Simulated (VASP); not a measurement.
# K2AgBiBr6 (R3m) in VASP: notebook

The runs below take K2AgBiBr6 through single point, with PBEsol.

Program: VASP 6.6.1. These are calculated values, not measurements. Logs are shortened: lines on timing, memory, paths and dates and some standing lists are left out, and cuts for length are marked.

## Step 1: The cell of the first run

The structure is trigonal, space group R3m (No. 160). Conventional cell: a = 7.863 Å, b = 7.863 Å, c = 19.261 Å, α = 90.00°, β = 90.00°, γ = 120.00°. K (site symmetry 3m) has 12 Br at 3.92 to 3.94 Å and 4 Ag at 4.56 to 4.91 Å and 4 Bi at 4.75 to 5.02 Å within 5.1 Å. Within 5.2 Å of K (site symmetry 3m) lie 12 Br at 3.92 to 3.95 Å and 4 Bi at 4.61 to 4.89 Å and 4 Ag at 4.74 to 5.07 Å. Ag (site symmetry 3m) has 6 Br at 2.70 to 2.79 Å within 3.6 Å. Bi (site symmetry 3m) has 6 Br at 2.82 to 2.85 Å within 3.7 Å. Br (site symmetry m) has 1 Ag at 2.79 Å and 1 Bi at 2.82 Å and 8 Br at 3.71 to 4.16 Å and 4 K at 3.92 to 3.95 Å within 4.2 Å. Within 3.6 Å of Br (site symmetry m) lie 1 Ag at 2.70 Å and 1 Bi at 2.85 Å.

## Step 2: Single point, PBEsol (atoms displaced along a vibrational mode)

Contents of INCAR:

```
ALGO = Normal
EDIFF = 1E-6
ENCUT = 520
GGA = PS
ISIF = 2
ISMEAR = 0
LASPH = T
LCHARG = T
LELF = T
LREAL = F
LVHAR = T
LWAVE = F
NBANDS = 54
NELM = 80
PREC = Accurate
SIGMA = 0.05
```

Contents of KPOINTS:

```
k-points
0
Gamma
  4 4 4
```

Contents of POSCAR:

```
K2AgBiBr6
1.0
    0.0000000000      5.5601383941      5.5601383941
    5.5601383941      0.0000000000      5.5601383941
    5.5601383941      5.5601383941      0.0000000000
K Ag Bi Br
2 1 1 6
Direct
    0.7444005919      0.7444005919      0.7444005919
    0.2444005919      0.2444005919      0.2444005919
    0.5077878044      0.5077878044      0.5077878044
    0.0048914745      0.0048914745      0.0048914745
    0.7292957228      0.2580798747      0.2580798747
    0.2580798747      0.2580798747      0.7292957228
    0.2380333600      0.7493422375      0.7493422375
    0.2580798747      0.7292957228      0.2580798747
    0.7493422375      0.2380333600      0.7493422375
    0.7493422375      0.7493422375      0.2380333600
```

Potentials or basis: VASP PAW PBE potentials, release 64 (K_sv, Ag, Bi_d, Br).

Launch:

```sh
cat potpaw_PBE.64/K_sv/POTCAR potpaw_PBE.64/Ag/POTCAR potpaw_PBE.64/Bi_d/POTCAR potpaw_PBE.64/Br/POTCAR > POTCAR
mpirun -np 1 vasp_std > vasp.out
```

OUTCAR:

```text
EDIFF = 1E-6
   ENCUT = 520
   GGA = PS
   ISIF = 2
   ISMEAR = 0
   LASPH = T
   LREAL = F
   NELM = 80
   PREC = Accurate

 ion  position               nearest neighbor table
   1  0.744  0.744  0.744-
   2  0.244  0.244  0.244-
   3  0.508  0.508  0.508-   7 2.70   9 2.70  10 2.70   8 2.79   6 2.79   5 2.79
   4  0.005  0.005  0.005-   5 2.82   6 2.82   8 2.82  10 2.85   9 2.85   7 2.85
   5  0.729  0.258  0.258-   3 2.79   4 2.82
   6  0.258  0.258  0.729-   3 2.79   4 2.82
   7  0.238  0.749  0.749-   3 2.70   4 2.85
   8  0.258  0.729  0.258-   3 2.79   4 2.82
   9  0.749  0.238  0.749-   3 2.70   4 2.85
  10  0.749  0.749  0.238-   3 2.70   4 2.85

  LATTYP: Found a face centered cubic cell.
 ALAT       =    11.1202767882

  Lattice vectors:

 A1 = (   0.0000000000,   5.5601383941,   5.5601383941)
 A2 = (   5.5601383941,   0.0000000000,   5.5601383941)
 A3 = (   5.5601383941,   5.5601383941,   0.0000000000)

Analysis of symmetry for initial positions (statically):
=====================================================================
 Subroutine PRICEL returns:
 Original cell was already a primitive cell.

 Routine SETGRP: Setting up the symmetry group for a
 face centered cubic supercell.

 Subroutine GETGRP returns: Found  6 space group operations
 (whereof  6 operations were pure point group operations)
 out of a pool of 48 trial point group operations.

The static configuration has the point symmetry C_3v.

Analysis of symmetry for dynamics (positions and initial velocities):
=====================================================================
 Subroutine PRICEL returns:
 Original cell was already a primitive cell.

 Routine SETGRP: Setting up the symmetry group for a
 face centered cubic supercell.

 Subroutine GETGRP returns: Found  6 space group operations
 (whereof  6 operations were pure point group operations)
 out of a pool of 48 trial point group operations.

The dynamic configuration has the point symmetry C_3v.

 Subroutine INISYM returns: Found  6 space group operations
 (whereof  6 operations are pure point group operations),
 and found     1 'primitive' translations

----------------------------------------------------------------------------------------

                                     Primitive cell

  volume of cell :     343.7849

[... 99 lines left out ...]
   ISYM   =      2    0-nonsym 1-usesym 2-fastsym
   POTIM  = 0.5000    time-step for ionic-motion
   TEBEG  =    0.0;   TEEND  =   0.0 temperature during run
   PSTRESS=    0.0 pullay stress
   NELECT =      86.0000    total number of electrons
   NUPDOWN=      -1.0000    fix difference up-down
   EMIN   =  10.00;   EMAX   =-10.00  energy-range for DOS
   EFERMI =   0.00;   METHOD = LEGACY
   ISMEAR =     0;   SIGMA  =   0.05  broadening in eV -4-tet -1-fermi 0-gaus
   EFERMI_NEDOS =   21; number of points for ismear=-14 and -15
   IALGO  =     38    algorithm
   IMIX   =      4    mixing-type and parameters
     AMIX     =   0.40;   BMIX     =  1.00
     AMIX_MAG =   1.60;   BMIX_MAG =  1.00
  volume/ion in A,a.u.               =      34.38       232.00
  Fermi-wavevector in a.u.,A,eV,Ry     =   1.031523  1.949295 14.477126  1.064039
  Thomas-Fermi vector in A             =   2.165675
   LORBIT       =      0    0 simple, 1 ext, 2 COOP (PROOUT), +10 PAW based schemes
   GGA     = PS    functional components
   LHFCALC =     F    Hartree Fock is set to
   AEXX    =    0.0000 exact exchange contribution
   IVDW    =     0    specifies the selected vdW correction
   LEPSILON=     F    determine dielectric tensor
   LRPA    =     F    only Hartree local field effects (RPA)
 non-spin polarized calculation
 Gauss-broadening in eV      SIGMA  =   0.05
  energy-cutoff  :      520.00
  volume of cell :      343.78
 maximum number of plane-waves:      9308
 NGX is ok and might be reduce to    60
   NGX = 29   NGY = 29   NGZ = 29

 number of electron      86.0000000 magnetization

 Free energy of the ion-electron system (eV)
  ---------------------------------------------------
  ext. energy  EPLUGINS =         0.00000000
  ---------------------------------------------------
  free energy    TOTEN  =       -31.15401575 eV

  energy without entropy =      -31.15401575  energy(sigma->0) =      -31.15401575

 E-fermi :   1.3492     XC(G=0):  -8.0122

 val. band max:        1.0389487962   @ k =   0.5000   0.5000   0.0000
 cond. band min:       2.1918105367   @ k =   0.5000   0.5000   0.5000
 fundamental gap:      1.1528617405
 Fermi energy:         1.3492417525

 k-point     1 :       0.0000    0.0000    0.0000
  band No.  band energies     occupation
      1     -28.9440      2.00000
      2     -28.9431      2.00000
      3     -22.0438      2.00000
      4     -22.0438      2.00000
      5     -22.0074      2.00000
      6     -22.0046      2.00000
[... 730 lines left out ...]
     53       7.4614      0.00000
     54       7.5337      0.00000

------------------------ aborting loop because EDIFF is reached ----------------------------------------

  FORCE on cell =-STRESS in cart. coord.  units (eV):
  Direction    XX          YY          ZZ          XY          YZ          ZX
  --------------------------------------------------------------------------------------
  -------------------------------------------------------------------------------------
  Total       -0.1461752     -0.1461752     -0.1461752     -0.0672342     -0.0672342     -0.0672342
  in kB       -0.6812360     -0.6812360     -0.6812360     -0.3133387     -0.3133387     -0.3133387
  external PRESSURE =      -0.6812360 kB  Pullay stress =       0.0000000 kB

 VOLUME and BASIS-vectors are now :
 -----------------------------------------------------------------------------
  energy-cutoff  :      520.00
  volume of cell :      343.78
      direct lattice vectors                 reciprocal lattice vectors
     0.000000000  5.560138394  5.560138394    -0.089925819  0.089925819  0.089925819
     5.560138394  0.000000000  5.560138394     0.089925819 -0.089925819  0.089925819
     5.560138394  5.560138394  0.000000000     0.089925819  0.089925819 -0.089925819

 POSITION                                       TOTAL-FORCE (eV/Angst)
 -----------------------------------------------------------------------------------
      8.27794      8.27794      8.27794         0.018987      0.018987      0.018987
      2.71780      2.71780      2.71780         0.023833      0.023833      0.023833
      5.64674      5.64674      5.64674        -0.073462     -0.073462     -0.073462
      0.05439      0.05439      0.05439        -0.102956     -0.102956     -0.102956
      2.86992      5.48994      5.48994        -0.046943      0.059358      0.059358
      5.48994      5.48994      2.86992         0.059358      0.059358     -0.046943
      8.33289      5.48994      5.48994        -0.027786      0.044805      0.044805
      5.48994      2.86992      5.48994         0.059358     -0.046943      0.059358
      5.48994      8.33289      5.48994         0.044805     -0.027786      0.044805
      5.48994      5.48994      8.33289         0.044805      0.044805     -0.027786
 -----------------------------------------------------------------------------------
    total drift:                                0.000649      0.000649      0.000649

  FREE ENERGIE OF THE ION-ELECTRON SYSTEM (eV)
  ---------------------------------------------------
  free  energy   TOTEN  =       -31.1540157538 eV

  energy  without entropy=      -31.1540157538  energy(sigma->0) =      -31.15401575
```

Run time: 4.1 min. Hardware: 1 thread of Intel Xeon Platinum 8559C (Emerald Rapids), shared host; peak memory 0.63 GiB.

Results:

```
Free energy            : -31.1540 eV
Pressure               : -0.1 GPa
Largest force          : 0.178 eV/Å
Band gap on the k mesh : 1.15 eV (least direct gap 2.31 eV)
```

Forces on the atoms (eV/Å):
```
K    0.019  0.019  0.019
K    0.024  0.024  0.024
Ag  -0.073 -0.073 -0.073
Bi  -0.103 -0.103 -0.103
Br  -0.047  0.059  0.059
Br   0.059  0.059 -0.047
Br  -0.028  0.045  0.045
Br   0.059 -0.047  0.059
Br   0.045 -0.028  0.045
Br   0.045  0.045 -0.028
```

Caveat: the cell differs from its parent crystal (atoms displaced along a vibrational mode); the PAW data sets were made with another functional, which shifts forces and pressure a little; spin-orbit coupling is left out, which moves the levels of the heavy elements. A k mesh can miss the band edges.

## Step 3: Single point, PBEsol (atoms displaced along a vibrational mode)

Contents of INCAR:

```
ALGO = Normal ; EDIFF = 1E-7
ENCUT = 520 ; GGA = PS
ISIF = 2 ; ISMEAR = 0
LASPH = T ; LCHARG = F
LREAL = F ; LWAVE = F
NBANDS = 54 ; NELM = 100
PREC = Accurate ; SIGMA = 0.05
```

KPOINTS is that of step 2.

Contents of POSCAR:

```
K2AgBiBr6
1.0
    0.0000000000      5.5601383941      5.5601383941
    5.5601383941      0.0000000000      5.5601383941
    5.5601383941      5.5601383941      0.0000000000
K Ag Bi Br
2 1 1 6
Direct
    0.7537329387      0.7537329387      0.7537329387
    0.2537329387      0.2537329387      0.2537329387
    0.4948081304      0.4948081304      0.4948081304
   -0.0032609830     -0.0032609830     -0.0032609830
    0.7565214871      0.2518947812      0.2518947812
    0.2518947812      0.2518947812      0.7565214871
    0.2652591243      0.7431571440      0.7431571440
    0.2518947812      0.7565214871      0.2518947812
    0.7431571440      0.2652591243      0.7431571440
    0.7431571440      0.7431571440      0.2652591243
```

Potentials or basis: VASP PAW PBE potentials, release 64 (K_sv, Ag, Bi_d, Br).

Launch:

```sh
cat potpaw_PBE.64/K_sv/POTCAR potpaw_PBE.64/Ag/POTCAR potpaw_PBE.64/Bi_d/POTCAR potpaw_PBE.64/Br/POTCAR > POTCAR
mpirun -np 1 vasp_std > vasp.out
```

OUTCAR:

```text
EDIFF = 1E-7
   ENCUT = 520
   GGA = PS
   ISIF = 2
   ISMEAR = 0
   LASPH = T
   LREAL = F
   NELM = 100
   PREC = Accurate

 ion  position               nearest neighbor table
   1  0.754  0.754  0.754-
   2  0.254  0.254  0.254-
   3  0.495  0.495  0.495-   5 2.71   6 2.71   8 2.71   7 2.77   9 2.77  10 2.77
   4  0.997  0.997  0.997-   7 2.82   9 2.82  10 2.82   8 2.84   6 2.84   5 2.84
   5  0.757  0.252  0.252-   3 2.71   4 2.84
   6  0.252  0.252  0.757-   3 2.71   4 2.84
   7  0.265  0.743  0.743-   3 2.77   4 2.82
   8  0.252  0.757  0.252-   3 2.71   4 2.84
   9  0.743  0.265  0.743-   3 2.77   4 2.82
  10  0.743  0.743  0.265-   3 2.77   4 2.82

  LATTYP: Found a face centered cubic cell.
 ALAT       =    11.1202767882

  Lattice vectors:

 A1 = (   0.0000000000,   5.5601383941,   5.5601383941)
 A2 = (   5.5601383941,   0.0000000000,   5.5601383941)
 A3 = (   5.5601383941,   5.5601383941,   0.0000000000)

Analysis of symmetry for initial positions (statically):
[... 185 lines left out ...]
 k-point     1 :       0.0000    0.0000    0.0000
  band No.  band energies     occupation
      1     -28.9406      2.00000
      2     -28.9402      2.00000
      3     -22.0403      2.00000
      4     -22.0403      2.00000
      5     -22.0012      2.00000
      6     -22.0000      2.00000
[... 730 lines left out ...]
     53       7.4635      0.00000
     54       7.4949      0.00000

------------------------ aborting loop because EDIFF is reached ----------------------------------------

  FORCE on cell =-STRESS in cart. coord.  units (eV):
  Direction    XX          YY          ZZ          XY          YZ          ZX
  --------------------------------------------------------------------------------------
  -------------------------------------------------------------------------------------
  Total       -0.0610691     -0.0610691     -0.0610691     -0.0305506     -0.0305506     -0.0305506
  in kB       -0.2846069     -0.2846069     -0.2846069     -0.1423781     -0.1423781     -0.1423781
  external PRESSURE =      -0.2846069 kB  Pullay stress =       0.0000000 kB

 VOLUME and BASIS-vectors are now :
 -----------------------------------------------------------------------------
  energy-cutoff  :      520.00
  volume of cell :      343.78
      direct lattice vectors                 reciprocal lattice vectors
     0.000000000  5.560138394  5.560138394    -0.089925819  0.089925819  0.089925819
     5.560138394  0.000000000  5.560138394     0.089925819 -0.089925819  0.089925819
     5.560138394  5.560138394  0.000000000     0.089925819  0.089925819 -0.089925819

 POSITION                                       TOTAL-FORCE (eV/Angst)
 -----------------------------------------------------------------------------------
      8.38172      8.38172      8.38172        -0.015277     -0.015277     -0.015277
      2.82158      2.82158      2.82158        -0.013135     -0.013135     -0.013135
      5.50240      5.50240      5.50240         0.052151      0.052151      0.052151
     11.08401     11.08401     11.08401         0.067504      0.067504      0.067504
      2.80114      5.60693      5.60693         0.020036     -0.030223     -0.030223
      5.60693      5.60693      2.80114        -0.030223     -0.030223      0.020036
      8.26411      5.60693      5.60693         0.023023     -0.036928     -0.036928
      5.60693      2.80114      5.60693        -0.030223      0.020036     -0.030223
      5.60693      8.26411      5.60693        -0.036928      0.023023     -0.036928
      5.60693      5.60693      8.26411        -0.036928     -0.036928      0.023023
 -----------------------------------------------------------------------------------
    total drift:                                0.000095      0.000095      0.000096

  FREE ENERGIE OF THE ION-ELECTRON SYSTEM (eV)
  ---------------------------------------------------
  free  energy   TOTEN  =       -31.1807369100 eV

  energy  without entropy=      -31.1807369100  energy(sigma->0) =      -31.18073691
```

Run time: 4.2 min. Hardware: 1 thread of Intel Xeon Platinum 8559C (Emerald Rapids), shared host; peak memory 0.63 GiB.

What came out:

```yaml
Free_energy: -31.1807 eV
Pressure: 0.0 GPa
Largest_force: 0.117 eV/Å
Band_gap_on_the_k_mesh: 1.11 eV (least direct gap 2.35 eV)
```

Forces on the atoms (eV/Å):
```
K   -0.015 -0.015 -0.015
K   -0.013 -0.013 -0.013
Ag   0.052  0.052  0.052
Bi   0.068  0.068  0.068
Br   0.020 -0.030 -0.030
Br  -0.030 -0.030  0.020
Br   0.023 -0.037 -0.037
Br  -0.030  0.020 -0.030
Br  -0.037  0.023 -0.037
Br  -0.037 -0.037  0.023
```

Caveat: the cell differs from its parent crystal (atoms displaced along a vibrational mode); the PAW data sets were made with another functional, which shifts forces and pressure a little; spin-orbit coupling is left out, which moves the levels of the heavy elements. A k mesh can miss the band edges.
